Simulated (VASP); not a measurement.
# GaAs (F-43m) in VASP: settings compared

Aim: see how the results for GaAs move with the level of theory and the settings. Levels: PBE, LDA, PBEsol. Tasks: single point.

Everything below comes from runs of VASP 6.6.1. Logs are shortened: lines on timing, memory, paths and dates and some standing lists are left out, and cuts for length are marked.

**Measured values to compare with.**

“Evidence of valence band perturbations in GaAsN/GaAs(001): A combined variable-angle spectroscopic ellipsometry and modulated photoreflectance investigation”, 2008, arxiv:0805.2212 reports, for a bulk crystal of GaAs at 300 K: band gap 1.418 ± 0.005 eV (direct); band gap 1.412 ± 0.01 eV (direct).

How close the calculation comes is told below.

## Step 1: The cell of the first run

Symmetry: F-43m, No. 216, cubic system. The conventional cell has a = 5.666 Å, b = 5.666 Å, c = 5.666 Å, α = 90.00°, β = 90.00°, γ = 90.00°. Within 3.2 Å of Ga (site symmetry -43m) lie 4 As at 2.45 Å. Within 3.2 Å of As (site symmetry -43m) lie 4 Ga at 2.45 Å.

## Step 2: Single point, PBE

INCAR

```
SYSTEM = GaAs
PREC     = Accurate       ! precision mode
ENCUT    = 520            ! plane-wave cutoff, eV
EDIFF    = 1E-6           ! SCF threshold, eV
ISMEAR   = 0              ! smearing method
SIGMA    = 0.01           ! smearing width, eV
LREAL    = .FALSE.        ! projectors in reciprocal space
LASPH    = .TRUE.         ! aspherical terms in the spheres
NELM     = 80             ! most SCF steps
ALGO     = Normal         ! electronic algorithm
ISIF     = 2              ! what is computed and relaxed
LWAVE    = .FALSE.        ! write WAVECAR
LCHARG   = .TRUE.         ! write CHGCAR
GGA      = PE             ! functional
LELF     = .TRUE.         ! ELF
LVHAR    = .TRUE.       
NBANDS   = 16             ! bands
```

KPOINTS

```
regular mesh
0
G
  4 4 4
  0 0 0
```

POSCAR

```
GaAs
1.0
    0.0000000000      2.8330831922      2.8330831922
    2.8330831922      0.0000000000      2.8330831922
    2.8330831922      2.8330831922      0.0000000000
Ga As
1 1
Direct
    0.0000000000      0.0000000000      0.0000000000
    0.2500000000      0.2500000000      0.2500000000
```

Potentials or basis: VASP PAW PBE potentials, release 64 (Ga_d, As).

The run is started by

```bash
$ cat potpaw_PBE.64/Ga_d/POTCAR potpaw_PBE.64/As/POTCAR > POTCAR
$ mpirun -np 1 vasp_std > vasp.out
```

OUTCAR:

```text
SYSTEM = GaAs
   PREC = Accurate
   ENCUT = 520
   EDIFF = 1E-6
   ISMEAR = 0
   LREAL = .FALSE.
   LASPH = .TRUE.
   NELM = 80
   ISIF = 2
   GGA = PE

 ion  position               nearest neighbor table
   1  0.000  0.000  0.000-   2 2.45   2 2.45   2 2.45   2 2.45
   2  0.250  0.250  0.250-   1 2.45   1 2.45   1 2.45   1 2.45

  LATTYP: Found a face centered cubic cell.
 ALAT       =     5.6661663844

  Lattice vectors:

 A1 = (   0.0000000000,   2.8330831922,   2.8330831922)
 A2 = (   2.8330831922,   0.0000000000,   2.8330831922)
 A3 = (   2.8330831922,   2.8330831922,   0.0000000000)

Analysis of symmetry for initial positions (statically):
=====================================================================
 Subroutine PRICEL returns:
 Original cell was already a primitive cell.

 Routine SETGRP: Setting up the symmetry group for a
 face centered cubic supercell.

 Subroutine GETGRP returns: Found 24 space group operations
 (whereof 24 operations were pure point group operations)
 out of a pool of 48 trial point group operations.

The static configuration has the point symmetry T_d .

Analysis of symmetry for dynamics (positions and initial velocities):
=====================================================================
 Subroutine PRICEL returns:
 Original cell was already a primitive cell.

 Routine SETGRP: Setting up the symmetry group for a
 face centered cubic supercell.

 Subroutine GETGRP returns: Found 24 space group operations
 (whereof 24 operations were pure point group operations)
 out of a pool of 48 trial point group operations.

The dynamic configuration has the point symmetry T_d .

 Subroutine INISYM returns: Found 24 space group operations
 (whereof 24 operations are pure point group operations),
 and found     1 'primitive' translations

----------------------------------------------------------------------------------------

                                     Primitive cell

  volume of cell :      45.4787

  direct lattice vectors                    reciprocal lattice vectors
     0.000000000  2.833083192  2.833083192    -0.176486169  0.176486169  0.176486169
     2.833083192  0.000000000  2.833083192     0.176486169 -0.176486169  0.176486169
     2.833083192  2.833083192  0.000000000     0.176486169  0.176486169 -0.176486169

  length of vectors
[... 63 lines left out ...]
   ENCUT  =  520.0 eV  38.22 Ry    6.18 a.u.   7.45  7.45  7.45*2*pi/ulx,y,z
   NELM   =     80;   NELMIN=  2; NELMDL= -5     # of ELM steps
   EDIFF  = 0.1E-05   stopping-criterion for ELM
   LREAL  =      F    real-space projection
   EDIFFG = 0.1E-04   stopping-criterion for IOM
   NSW    =      0    number of steps for IOM
   IBRION =     -1    ionic relax: 0-MD 1-quasi-New 2-CG
   NFREE  =      0    steps in history (QN), initial steepest desc. (CG)
   ISIF   =      2    stress and relaxation
   ISYM   =      2    0-nonsym 1-usesym 2-fastsym
   POTIM  = 0.5000    time-step for ionic-motion
   TEBEG  =    0.0;   TEEND  =   0.0 temperature during run
   PSTRESS=    0.0 pullay stress
   NELECT =      18.0000    total number of electrons
   NUPDOWN=      -1.0000    fix difference up-down
   EMIN   =  10.00;   EMAX   =-10.00  energy-range for DOS
   EFERMI =   0.00;   METHOD = LEGACY
   ISMEAR =     0;   SIGMA  =   0.01  broadening in eV -4-tet -1-fermi 0-gaus
   EFERMI_NEDOS =   21; number of points for ismear=-14 and -15
   IALGO  =     38    algorithm
   IMIX   =      4    mixing-type and parameters
     AMIX     =   0.40;   BMIX     =  1.00
     AMIX_MAG =   1.60;   BMIX_MAG =  1.00
  volume/ion in A,a.u.               =      22.74       153.45
  Fermi-wavevector in a.u.,A,eV,Ry     =   1.201978  2.271408 19.657016  1.444750
  Thomas-Fermi vector in A             =   2.337772
   LORBIT       =      0    0 simple, 1 ext, 2 COOP (PROOUT), +10 PAW based schemes
   GGA     = PE    functional components
   LHFCALC =     F    Hartree Fock is set to
   AEXX    =    0.0000 exact exchange contribution
   IVDW    =     0    specifies the selected vdW correction
   LEPSILON=     F    determine dielectric tensor
   LRPA    =     F    only Hartree local field effects (RPA)
 non-spin polarized calculation
 Gauss-broadening in eV      SIGMA  =   0.01
  energy-cutoff  :      520.00
  volume of cell :       45.48
 maximum number of plane-waves:      1243
 NGX is ok and might be reduce to    30
   NGX = 15   NGY = 15   NGZ = 15

 number of electron      17.9999990 magnetization

 Free energy of the ion-electron system (eV)
  ---------------------------------------------------
  ext. energy  EPLUGINS =         0.00000000
  ---------------------------------------------------
  free energy    TOTEN  =        -8.07965914 eV

  energy without entropy =       -8.07965914  energy(sigma->0) =       -8.07965914

 E-fermi :   3.9732     XC(G=0):  -9.5309

 val. band max:        3.9192766414   @ k =   0.0000   0.0000   0.0000
 cond. band min:       4.3782519910   @ k =   0.0000   0.0000   0.0000
 fundamental gap:      0.4589753496
 Fermi energy:         3.9731725629

 k-point     1 :       0.0000    0.0000    0.0000
  band No.  band energies     occupation
      1     -10.9330      2.00000
      2     -10.9330      2.00000
      3     -10.9330      2.00000
      4     -10.8568      2.00000
      5     -10.8568      2.00000
      6      -8.7616      2.00000
[... 129 lines left out ...]
      3     -10.8899      2.00000
      4     -10.8672      2.00000
      5     -10.8528      2.00000
      6      -6.2160      2.00000
[... 8 lines left out ...]
     15      16.0550      0.00000
     16      17.1811      0.00000

------------------------ aborting loop because EDIFF is reached ----------------------------------------

  FORCE on cell =-STRESS in cart. coord.  units (eV):
  Direction    XX          YY          ZZ          XY          YZ          ZX
  --------------------------------------------------------------------------------------
  -------------------------------------------------------------------------------------
  Total        0.9075746      0.9075746      0.9075746      0.0000000      0.0000000     -0.0000000
  in kB       31.9731139     31.9731139     31.9731139      0.0000000      0.0000000     -0.0000000
  external PRESSURE =      31.9731139 kB  Pullay stress =       0.0000000 kB

 VOLUME and BASIS-vectors are now :
 -----------------------------------------------------------------------------
  energy-cutoff  :      520.00
  volume of cell :       45.48
      direct lattice vectors                 reciprocal lattice vectors
     0.000000000  2.833083192  2.833083192    -0.176486169  0.176486169  0.176486169
     2.833083192  0.000000000  2.833083192     0.176486169 -0.176486169  0.176486169
     2.833083192  2.833083192  0.000000000     0.176486169  0.176486169 -0.176486169

 POSITION                                       TOTAL-FORCE (eV/Angst)
 -----------------------------------------------------------------------------------
      0.00000      0.00000      0.00000         0.000000      0.000000      0.000000
      1.41654      1.41654      1.41654        -0.000000     -0.000000     -0.000000
 -----------------------------------------------------------------------------------
    total drift:                                0.000002      0.000002      0.000002

  FREE ENERGIE OF THE ION-ELECTRON SYSTEM (eV)
  ---------------------------------------------------
  free  energy   TOTEN  =        -8.0796591436 eV

  energy  without entropy=       -8.0796591436  energy(sigma->0) =       -8.07965914
```

Wall time 16 s (1 thread of AMD EPYC 7R13, shared host); peak memory 0.13 GiB.

What came out:

* Free energy: -8.0797 eV
* Pressure: 3.2 GPa
* Band gap on the k mesh: 0.46 eV, direct

Levels at points of the mesh, in eV from the valence-band top:
```
           k point  band 5  band 6  band 7  band 8  band 9  band 10  band 11  band 12  band 13  band 14
(0.00, 0.00, 0.00)  -14.78  -12.68    0.00    0.00    0.00     0.46     3.69     3.69     3.69     7.56
(0.50, 0.00, 0.00)  -14.77  -10.93   -6.63   -1.14   -1.14     0.96     4.60     4.60     7.73    10.36
(0.50, 0.50, 0.00)  -14.76  -10.19   -6.82   -2.67   -2.67     1.45     1.64    10.09    10.09    10.93
```

Caveat: the k points lie up to 0.48 Å⁻¹ apart.

[end of part 1 of 3]
